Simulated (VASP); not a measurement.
# ZnPt (P4/mmm) in VASP: single point with r2SCAN

Aim: the single point of ZnPt with r2SCAN.

Program: VASP 6.6.1. These are calculated values, not measurements. Logs are shortened: lines on timing, memory, paths and dates and some standing lists are left out, and cuts for length are marked.

**1. The cell of the first run**

It takes space group P4/mmm (No. 123, tetragonal). Conventional cell: a = 2.854 Å, b = 2.854 Å, c = 3.472 Å, α = 90.00°, β = 90.00°, γ = 90.00°. Zn (site symmetry 4/mmm) has 8 Pt at 2.66 Å and 6 Zn at 2.85 to 3.47 Å within 3.5 Å. Within 3.5 Å of Pt (site symmetry 4/mmm) lie 8 Zn at 2.66 Å and 6 Pt at 2.85 to 3.47 Å.

**2. Single point, r2SCAN**

Contents of POSCAR:

```
ZnPt
1.0
    2.8543890163      0.0000000000      0.0000000000
    0.0000000000      2.8543890163      0.0000000000
    0.0000000000      0.0000000000      3.4722596333
Zn Pt
1 1
Direct
    0.5000000000      0.5000000000      0.5000000000
    0.0000000000      0.0000000000      0.0000000000
```

Contents of INCAR.step1:

```
SYSTEM = ZnPt
PREC = Accurate ; ENCUT = 520
ISMEAR = -1 ; SIGMA = 0.05
LREAL = .False. ; LASPH = .True.
NELM = 80 ; NBANDS = 18
GGA = PE ; ALGO = Normal
EDIFF = 1E-4 ; LWAVE = .True.
LCHARG = .False.
```

Contents of INCAR.step2:

```
SYSTEM = ZnPt
PREC = Accurate ; ENCUT = 520
EDIFF = 1E-6 ; ISMEAR = -1
SIGMA = 0.05 ; LREAL = .False.
LASPH = .True. ; NELM = 80
ALGO = Normal ; ISIF = 2
LWAVE = .False. ; LCHARG = .True.
METAGGA = R2SCAN ; LMIXTAU = .True.
LELF = .True. ; LVHAR = .True.
NBANDS = 18 ; ISTART = 1
```

Contents of KPOINTS:

```
Automatic mesh
0
Gamma
  14 14 12
  0 0 0
```

Potentials or basis: VASP PAW PBE potentials, release 64 (Zn, Pt).

Command:

```sh
$ cat potpaw_PBE.64/Zn/POTCAR potpaw_PBE.64/Pt/POTCAR > POTCAR
$ cp INCAR.step1 INCAR
$ mpirun -np 1 vasp_std > vasp.out
$ cp INCAR.step2 INCAR
$ mpirun -np 1 vasp_std > vasp.out
```

OUTCAR:

```text
SYSTEM = ZnPt
   PREC = Accurate
   ENCUT = 520
   EDIFF = 1E-6
   ISMEAR = -1
   LREAL = .False.
   LASPH = .True.
   NELM = 80
   ISIF = 2
   METAGGA = R2SCAN
   ISTART = 1

 ion  position               nearest neighbor table
   1  0.500  0.500  0.500-   2 2.66   2 2.66   2 2.66   2 2.66   2 2.66   2 2.66   2 2.66   2 2.66

   2  0.000  0.000  0.000-   1 2.66   1 2.66   1 2.66   1 2.66   1 2.66   1 2.66   1 2.66   1 2.66

  LATTYP: Found a simple tetragonal cell.
 ALAT       =     2.8543890163
 C/A-ratio  =     1.2164633529

  Lattice vectors:

 A1 = (   2.8543890163,   0.0000000000,   0.0000000000)
 A2 = (   0.0000000000,   2.8543890163,   0.0000000000)
 A3 = (   0.0000000000,   0.0000000000,   3.4722596333)

Analysis of symmetry for initial positions (statically):
=====================================================================
 Subroutine PRICEL returns:
 Original cell was already a primitive cell.

 Routine SETGRP: Setting up the symmetry group for a
 simple tetragonal supercell.

 Subroutine GETGRP returns: Found 16 space group operations
 (whereof 16 operations were pure point group operations)
 out of a pool of 16 trial point group operations.

The static configuration has the point symmetry D_4h.

Analysis of symmetry for dynamics (positions and initial velocities):
=====================================================================
 Subroutine PRICEL returns:
 Original cell was already a primitive cell.

 Routine SETGRP: Setting up the symmetry group for a
 simple tetragonal supercell.

 Subroutine GETGRP returns: Found 16 space group operations
 (whereof 16 operations were pure point group operations)
 out of a pool of 16 trial point group operations.

The dynamic configuration has the point symmetry D_4h.

 Subroutine INISYM returns: Found 16 space group operations
 (whereof 16 operations are pure point group operations),
 and found     1 'primitive' translations

----------------------------------------------------------------------------------------

                                     Primitive cell

  volume of cell :      28.2904

  direct lattice vectors                    reciprocal lattice vectors
     2.854389016  0.000000000  0.000000000     0.350337671  0.000000000  0.000000000
     0.000000000  2.854389016  0.000000000     0.000000000  0.350337671  0.000000000
     0.000000000  0.000000000  3.472259633     0.000000000  0.000000000  0.287996897

  length of vectors
     2.854389016  2.854389016  3.472259633     0.350337671  0.350337671  0.287996897

  position of ions in fractional coordinates (direct lattice)
     0.500000000  0.500000000  0.500000000
     0.000000000  0.000000000  0.000000000

  ion indices of the primitive-cell ions
   primitive index   ion index
                 1           1
                 2           2

----------------------------------------------------------------------------------------

 KPOINTS: Automatic mesh

Automatic generation of k-mesh.
 Grid dimensions read from file:
 generate k-points for:   14   14   12

 Generating k-lattice:

  Cartesian coordinates                     Fractional coordinates (reciprocal lattice)
     0.025024119  0.000000000  0.000000000     0.071428571  0.000000000  0.000000000
     0.000000000  0.025024119  0.000000000     0.000000000  0.071428571  0.000000000
     0.000000000  0.000000000  0.023999741     0.000000000  0.000000000  0.083333333

  Length of vectors
     0.025024119  0.025024119  0.023999741

  Shift w.r.t. Gamma in fractional coordinates (k-lattice)
     0.000000000  0.000000000  0.000000000

 Subroutine IBZKPT returns following result:
 ===========================================

 Found    252 irreducible k-points:

 Following reciprocal coordinates:
            Coordinates               Weight
  0.000000  0.000000  0.000000      1.000000
  0.071429  0.000000  0.000000      4.000000
  0.142857  0.000000  0.000000      4.000000
  0.214286  0.000000  0.000000      4.000000
  0.285714  0.000000  0.000000      4.000000
  0.357143  0.000000  0.000000      4.000000
[... 16 lines left out ...]
  0.285714  0.214286  0.000000      8.000000
  0.357143  0.214286  0.000000      8.000000
 [... further k-points ...]
   k-points           NKPTS =    252   k-points in BZ     NKDIM =    252   number of bands    NBANDS=     18
   number of dos      NEDOS =    301   number of ions     NIONS =      2
   total plane-waves  NPLWV =  16128
   dimension x,y,z NGX =    24 NGY =   24 NGZ =   28
   dimension x,y,z NGXF=    48 NGYF=   48 NGZF=   56
   ions per type =               1   1
   NGX,Y,Z   is equivalent  to a cutoff of  13.98, 13.98, 13.41 a.u.
   NGXF,Y,Z  is equivalent  to a cutoff of  27.96, 27.96, 26.81 a.u.
 SYSTEM =  ZnPt
   PREC   = accura    normal or accurate (medium, high low for compatibility)
   ISTART =      1    job   : 0-new  1-cont  2-samecut
   ICHARG =      0    charge: 1-file 2-atom 10-const
   ISPIN  =      1    spin polarized calculation?
   LNONCOLLINEAR =      F non collinear calculations
   LSORBIT =      F    spin-orbit coupling
   LASPH  =      T    aspherical Exc in radial PAW
   ENCUT  =  520.0 eV  38.22 Ry    6.18 a.u.   5.31  5.31  6.46*2*pi/ulx,y,z
   NELM   =     80;   NELMIN=  2; NELMDL=  0     # of ELM steps
   EDIFF  = 0.1E-05   stopping-criterion for ELM
   LREAL  =      F    real-space projection
   EDIFFG = 0.1E-04   stopping-criterion for IOM
   NSW    =      0    number of steps for IOM
   IBRION =     -1    ionic relax: 0-MD 1-quasi-New 2-CG
   NFREE  =      0    steps in history (QN), initial steepest desc. (CG)
   ISIF   =      2    stress and relaxation
   ISYM   =      2    0-nonsym 1-usesym 2-fastsym
   POTIM  = 0.5000    time-step for ionic-motion
   TEBEG  =    0.0;   TEEND  =   0.0 temperature during run
   PSTRESS=    0.0 pullay stress
   NELECT =      22.0000    total number of electrons
   NUPDOWN=      -1.0000    fix difference up-down
   EMIN   =  10.00;   EMAX   =-10.00  energy-range for DOS
   EFERMI =   0.00;   METHOD = LEGACY
   ISMEAR =    -1;   SIGMA  =   0.05  broadening in eV -4-tet -1-fermi 0-gaus
   EFERMI_NEDOS =   21; number of points for ismear=-14 and -15
   IALGO  =     38    algorithm
   IMIX   =      4    mixing-type and parameters
     AMIX     =   0.40;   BMIX     =  1.00
     AMIX_MAG =   1.60;   BMIX_MAG =  1.00
  volume/ion in A,a.u.               =      14.15        95.46
  Fermi-wavevector in a.u.,A,eV,Ry     =   1.505461  2.844909 30.836425  2.266413
  Thomas-Fermi vector in A             =   2.616307
   LORBIT       =      0    0 simple, 1 ext, 2 COOP (PROOUT), +10 PAW based schemes
   METAGGA = R2SCAN    functional components
   LHFCALC =     F    Hartree Fock is set to
   AEXX    =    0.0000 exact exchange contribution
   IVDW    =     0    specifies the selected vdW correction
   LEPSILON=     F    determine dielectric tensor
   LRPA    =     F    only Hartree local field effects (RPA)
 non-spin polarized calculation
  energy-cutoff  :      520.00
  volume of cell :       28.29
 maximum number of plane-waves:       778
 NGX is ok and might be reduce to    24
   NGX = 11   NGY = 11   NGZ = 13

 number of electron      22.0000012 magnetization

 Free energy of the ion-electron system (eV)
  ---------------------------------------------------
  ext. energy  EPLUGINS =         0.00000000
  ---------------------------------------------------
  free energy    TOTEN  =       -61.65735354 eV

  energy without entropy =      -61.65417607  energy(sigma->0) =      -61.65576481

 E-fermi :   7.4460     XC(G=0): -14.0680

 val. band max:        7.3614370702   @ k =   0.5000   0.2143   0.2500
 cond. band min:       7.4463291511   @ k =   0.4286   0.4286   0.1667
 fundamental gap:      0.0848920810
 Fermi energy:         7.4460366359

 k-point     1 :       0.0000    0.0000    0.0000
  band No.  band energies     occupation
      1      -3.4438      2.00000
      2      -0.6641      2.00000
      3      -0.6212      2.00000
      4       0.1786      2.00000
      5       0.1786      2.00000
      6       0.4115      2.00000
[... 10 lines left out ...]
     17      23.8884      0.00000
     18      25.7474      0.00000

 k-point     2 :       0.0714    0.0000    0.0000
  band No.  band energies     occupation
      1      -3.3251      2.00000
      2      -0.6306      2.00000
      3      -0.5891      2.00000
      4       0.1682      2.00000
      5       0.1882      2.00000
      6       0.4014      2.00000
[... 10 lines left out ...]
     17      24.5729      0.00000
     18      25.8154      0.00000

 k-point     3 :       0.1429    0.0000    0.0000
  band No.  band energies     occupation
      1      -2.9764      2.00000
      2      -0.5548      2.00000
      3      -0.4820      2.00000
      4       0.1395      2.00000
      5       0.2151      2.00000
      6       0.3732      2.00000
[... 10 lines left out ...]
     17      25.8403      0.00000
     18      26.6664      0.00000

 k-point     4 :       0.2143    0.0000    0.0000
  band No.  band energies     occupation
      1      -2.4207      2.00000
      2      -0.4555      2.00000
      3      -0.3191      2.00000
      4       0.0998      2.00000
      5       0.2545      2.00000
      6       0.3331      2.00000
[... 375 lines left out ...]
      4      -0.0614      2.00000
      5       0.2055      2.00000
      6       0.3251      2.00000
[... 10 lines left out ...]
     17      25.1019      0.00000
     18      25.4332      0.00000

 k-point    23 :       0.2857    0.2143    0.0000
  band No.  band energies     occupation
      1      -1.0138      2.00000
      2      -0.2217      2.00000
      3      -0.1264      2.00000
      4      -0.0089      2.00000
      5       0.1413      2.00000
      6       0.4599      2.00000
[... 10 lines left out ...]
     17      23.6378      0.00000
     18      24.3145      0.00000

 k-point    24 :       0.3571    0.2143    0.0000
  band No.  band energies     occupation
      1      -0.6295      2.00000
      2      -0.1977      2.00000
      3      -0.1701      2.00000
      4       0.0622      2.00000
      5       0.0813      2.00000
      6       0.8697      2.00000
[... 10 lines left out ...]
     17      22.1029      0.00000
     18      23.3591      0.00000

 [... further k-points ...]

------------------------ aborting loop because EDIFF is reached ----------------------------------------

  FORCE on cell =-STRESS in cart. coord.  units (eV):
  Direction    XX          YY          ZZ          XY          YZ          ZX
  --------------------------------------------------------------------------------------
  -------------------------------------------------------------------------------------
  Total        0.1494133      0.1494133      0.1780957      0.0000000      0.0000000      0.0000000
  in kB        8.4617743      8.4617743     10.0861534      0.0000000      0.0000000      0.0000000
  external PRESSURE =       9.0032340 kB  Pullay stress =       0.0000000 kB

 VOLUME and BASIS-vectors are now :
 -----------------------------------------------------------------------------
  energy-cutoff  :      520.00
  volume of cell :       28.29
      direct lattice vectors                 reciprocal lattice vectors
     2.854389016  0.000000000  0.000000000     0.350337671  0.000000000  0.000000000
     0.000000000  2.854389016  0.000000000     0.000000000  0.350337671  0.000000000
     0.000000000  0.000000000  3.472259633     0.000000000  0.000000000  0.287996897

 POSITION                                       TOTAL-FORCE (eV/Angst)
 -----------------------------------------------------------------------------------
      1.42719      1.42719      1.73613         0.000000      0.000000      0.000000
      0.00000      0.00000      0.00000         0.000000      0.000000      0.000000
 -----------------------------------------------------------------------------------
    total drift:                                0.000000      0.000000     -0.000000

  FREE ENERGIE OF THE ION-ELECTRON SYSTEM (eV)
  ---------------------------------------------------
  free  energy   TOTEN  =       -61.6573535408 eV

  energy  without entropy=      -61.6541760734  energy(sigma->0) =      -61.65576481
```

Wall time 10 min (1 thread of AMD EPYC 7R13, shared host); peak memory 0.23 GiB.

What came out:

```yaml
Free_energy: -61.6574 eV
Pressure: 0.9 GPa
Band_gap_on_the_k_mesh: zero (bands 11 and 12 overlap by 5.33 eV)
```

Caveat: the PAW data sets were made with another functional, which shifts forces and pressure a little; spin-orbit coupling is left out, which moves the levels of the heavy elements.

The gap in the log of VASP goes by the Fermi energy; the results here count the filled bands.